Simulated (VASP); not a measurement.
# PIr2 (Fm-3m) in VASP: notebook, part 2 of 2

VASP 6.6.1.

## Step 5: Single point, PBEsol (12.84 Å³/atom)

This run uses another cell than the first one, of 12.84 Å³/atom.

INCAR

```
SYSTEM = PIr2
PREC = Accurate
ENCUT = 520
EDIFF = 1E-6
ISMEAR = 0
SIGMA = 0.1
LREAL = .FALSE.
LASPH = .TRUE.
NELM = 60
ALGO = Normal
ISIF = 2
LWAVE = .FALSE.
LCHARG = .TRUE.
GGA = PS
LELF = .TRUE.
LVHAR = .TRUE.
NBANDS = 18
```

KPOINTS

```
regular mesh
0
G
  14 14 14
  0 0 0
```

POSCAR

```
PIr2
1.0
    0.0000000000      2.6807295838      2.6807295838
    2.6807295838      0.0000000000      2.6807295838
    2.6807295838      2.6807295838      0.0000000000
P Ir
1 2
Direct
    0.0000000000      0.0000000000      0.0000000000
    0.2500000000      0.2500000000      0.2500000000
    0.7500000000      0.7500000000      0.7500000000
```

Potentials or basis: VASP PAW PBE potentials, release 64 (P, Ir).

Command:

```
$ cat potpaw_PBE.64/P/POTCAR potpaw_PBE.64/Ir/POTCAR > POTCAR
$ mpirun -np 1 vasp_std > vasp.out
```

OUTCAR:

```text
SYSTEM = PIr2
   PREC = Accurate
   ENCUT = 520
   EDIFF = 1E-6
   ISMEAR = 0
   LREAL = .FALSE.
   LASPH = .TRUE.
   NELM = 60
   ISIF = 2
   GGA = PS

 ion  position               nearest neighbor table
   1  0.000  0.000  0.000-   3 2.32   3 2.32   3 2.32   2 2.32   3 2.32   2 2.32   2 2.32   2 2.32

   2  0.250  0.250  0.250-   1 2.32   1 2.32   1 2.32   1 2.32   3 2.68   3 2.68   3 2.68   3 2.68
                             3 2.68   3 2.68
   3  0.750  0.750  0.750-   1 2.32   1 2.32   1 2.32   1 2.32   2 2.68   2 2.68   2 2.68   2 2.68
                             2 2.68   2 2.68

  LATTYP: Found a face centered cubic cell.
[... 701 lines left out ...]
  --------------------------------------------------------------------------------------
  -------------------------------------------------------------------------------------
  Total        9.2254422      9.2254422      9.2254422      0.0000000      0.0000000      0.0000000
  in kB      383.6266405    383.6266405    383.6266405      0.0000000      0.0000000      0.0000000
  external PRESSURE =     383.6266405 kB  Pullay stress =       0.0000000 kB

 VOLUME and BASIS-vectors are now :
 -----------------------------------------------------------------------------
  energy-cutoff  :      520.00
  volume of cell :       38.53
      direct lattice vectors                 reciprocal lattice vectors
     0.000000000  2.680729584  2.680729584    -0.186516388  0.186516388  0.186516388
     2.680729584  0.000000000  2.680729584     0.186516388 -0.186516388  0.186516388
     2.680729584  2.680729584  0.000000000     0.186516388  0.186516388 -0.186516388

 POSITION                                       TOTAL-FORCE (eV/Angst)
 -----------------------------------------------------------------------------------
      0.00000      0.00000      0.00000        -0.000000     -0.000000      0.000000
      1.34036      1.34036      1.34036         0.000000      0.000000     -0.000000
      4.02109      4.02109      4.02109        -0.000000     -0.000000      0.000000
 -----------------------------------------------------------------------------------
    total drift:                                0.000000      0.000000     -0.000000

  FREE ENERGIE OF THE ION-ELECTRON SYSTEM (eV)
  ---------------------------------------------------
  free  energy   TOTEN  =       -26.2828625885 eV

  energy  without entropy=      -26.2798803267  energy(sigma->0) =      -26.28137146
```

OSZICAR:

```text
N       E                     dE             d eps       ncg     rms          rms(c)
DAV:   1     0.194934235021E+03    0.19493E+03   -0.10563E+04  3744   0.122E+03
DAV:   2    -0.179993765501E+02   -0.21293E+03   -0.20191E+03  3758   0.349E+02
DAV:   3    -0.273177133861E+02   -0.93183E+01   -0.91486E+01  4760   0.794E+01
DAV:   4    -0.274964557512E+02   -0.17874E+00   -0.17815E+00  4666   0.105E+01
DAV:   5    -0.274997834058E+02   -0.33277E-02   -0.33271E-02  4664   0.141E+00    0.323E+01
DAV:   6    -0.264300861486E+02    0.10697E+01   -0.23632E+00  5052   0.177E+01    0.129E+01
DAV:   7    -0.263134692767E+02    0.11662E+00   -0.12143E-01  4104   0.253E+00    0.563E+00
DAV:   8    -0.262832952781E+02    0.30174E-01   -0.26063E-02  4638   0.915E-01    0.762E-01
DAV:   9    -0.262829137720E+02    0.38151E-03   -0.18505E-03  4572   0.377E-01    0.379E-01
DAV:  10    -0.262828756241E+02    0.38148E-04   -0.27014E-04  4588   0.164E-01    0.130E-01
DAV:  11    -0.262828631671E+02    0.12457E-04   -0.26993E-05  4440   0.446E-02    0.254E-02
DAV:  12    -0.262828625885E+02    0.57857E-06   -0.25620E-06  4378   0.935E-03
   1 F= -.26282863E+02 E0= -.26281371E+02  d E =-.298226E-02
```

Wall time 88 s (1 thread of Intel Xeon Platinum 8259CL at 2.50GHz (Skylake/Cascade Lake), shared host); peak memory 0.21 GiB.

Results:

| Property | Result |
| --- | --- |
| Free energy | -26.2829 eV |
| Pressure | 38.4 GPa |
| Band gap on the k mesh | zero (an odd number of electrons rules out a gap without spin polarisation) |

Levels at points of the mesh, in eV from the Fermi level:
```csv
k point,band 8,band 9,band 10,band 11,band 12,band 13,band 14,band 15,band 16,band 17
"(0.00, 0.00, 0.00)",-0.60,-0.60,0.63,1.96,1.96,4.93,4.93,4.93,5.24,5.24
"(0.50, 0.00, 0.00)",-3.27,-3.27,-3.02,-3.02,-2.87,4.63,5.06,5.06,8.63,8.63
"(0.50, 0.50, 0.00)",-2.84,-2.84,-1.09,-1.09,-0.02,1.78,2.07,6.16,7.38,8.23
```

Caveat: the cell stands under pressure; the PAW data sets were made with another functional, which shifts forces and pressure a little; spin-orbit coupling is left out, which moves the levels of the heavy elements.

## Step 6: Single point, PBEsol (13.27 Å³/atom)

This run uses another cell than the first one, of 13.27 Å³/atom.

INCAR

```
PREC     = Accurate       # precision mode
ENCUT    = 520            # plane-wave cutoff, eV
EDIFF    = 1E-6           # SCF threshold, eV
ISMEAR   = 0              # smearing method
SIGMA    = 0.1            # smearing width, eV
LREAL    = F              # projectors in reciprocal space
LASPH    = T              # aspherical terms in the spheres
NELM     = 100            # most SCF steps
ALGO     = Normal         # electronic algorithm
ISIF     = 2              # what is computed and relaxed
LWAVE    = F              # write WAVECAR
LCHARG   = T              # write CHGCAR
GGA      = PS             # functional
LELF     = T              # ELF
LVHAR    = T            
NBANDS   = 18             # bands
```

KPOINTS

```
regular mesh
0
Gamma
  14 14 14
```

POSCAR

```
PIr2
1.0
    0.0000000000      2.7098702319      2.7098702319
    2.7098702319      0.0000000000      2.7098702319
    2.7098702319      2.7098702319      0.0000000000
P Ir
1 2
Direct
    0.0000000000      0.0000000000      0.0000000000
    0.2500000000      0.2500000000      0.2500000000
    0.7500000000      0.7500000000      0.7500000000
```

Potentials or basis: VASP PAW PBE potentials, release 64 (P, Ir).

Command:

```
$ cat potpaw_PBE.64/P/POTCAR potpaw_PBE.64/Ir/POTCAR > POTCAR
$ mpirun -np 1 vasp_std > vasp.out
```

It took 94 s on 1 thread of Intel Xeon Platinum 8259CL at 2.50GHz (Skylake/Cascade Lake), shared host; peak memory 0.22 GiB.

The run converged. Its results:

```yaml
Free_energy: -26.5278 eV
Pressure: 23.7 GPa
Band_gap_on_the_k_mesh: zero (an odd number of electrons rules out a gap without spin polarisation)
```

Levels at points of the mesh, in eV from the Fermi level:
| k point | band 9 | band 10 | band 11 | band 12 | band 13 | band 14 | band 15 | band 16 |
| --- | --- | --- | --- | --- | --- | --- | --- | --- |
| (0.00, 0.00, 0.00) | -0.57 | 0.57 | 1.85 | 1.85 | 4.77 | 4.77 | 4.77 | 5.15 |
| (0.50, 0.00, 0.00) | -3.11 | -2.88 | -2.88 | -2.74 | 4.34 | 4.84 | 4.84 | 8.46 |
| (0.50, 0.50, 0.00) | -2.69 | -1.02 | -1.02 | -0.03 | 1.68 | 1.95 | 5.91 | 7.08 |

Caveat: the cell stands under pressure; the PAW data sets were made with another functional, which shifts forces and pressure a little; spin-orbit coupling is left out, which moves the levels of the heavy elements.

## Step 7: The runs side by side

| potentials or basis | cell | cutoff (eV) | smearing | gap on the mesh (eV) | pressure (GPa) |
| --- | --- | --- | --- | --- | --- |
| VASP PAW PBE potentials, release 64 (P, Ir_sv_GW) | a = 3.913 Å, angles 60.0°, 3 atoms | 500 | fermi-dirac 0.15 eV | none | -2.1 |
| VASP PAW PBE potentials, release 64 (P, Ir_sv_GW) | a = 3.912 Å, angles 60.0°, 3 atoms | 500 | gaussian 0.1 eV | none | -2.1 |
| VASP PAW PBE potentials, release 64 (P, Ir) | a = 3.749 Å, angles 60.0°, 3 atoms | 520 | gaussian 0.1 eV | none | 55.8 |
| VASP PAW PBE potentials, release 64 (P, Ir) | a = 3.791 Å, angles 60.0°, 3 atoms | 520 | gaussian 0.1 eV | none | 38.4 |
| VASP PAW PBE potentials, release 64 (P, Ir) | a = 3.832 Å, angles 60.0°, 3 atoms | 520 | gaussian 0.1 eV | none | 23.7 |

Alike in all rows: task single point; level PBEsol; no spin polarisation; k mesh 14 × 14 × 14.

Caveats: the PAW data sets were made with another functional, which shifts forces and pressure a little; spin-orbit coupling is left out, which moves the levels of the heavy elements; the cell stands under pressure (at least some runs).

Total energies depend on the potentials used, so only differences within one code and one set of settings carry meaning.
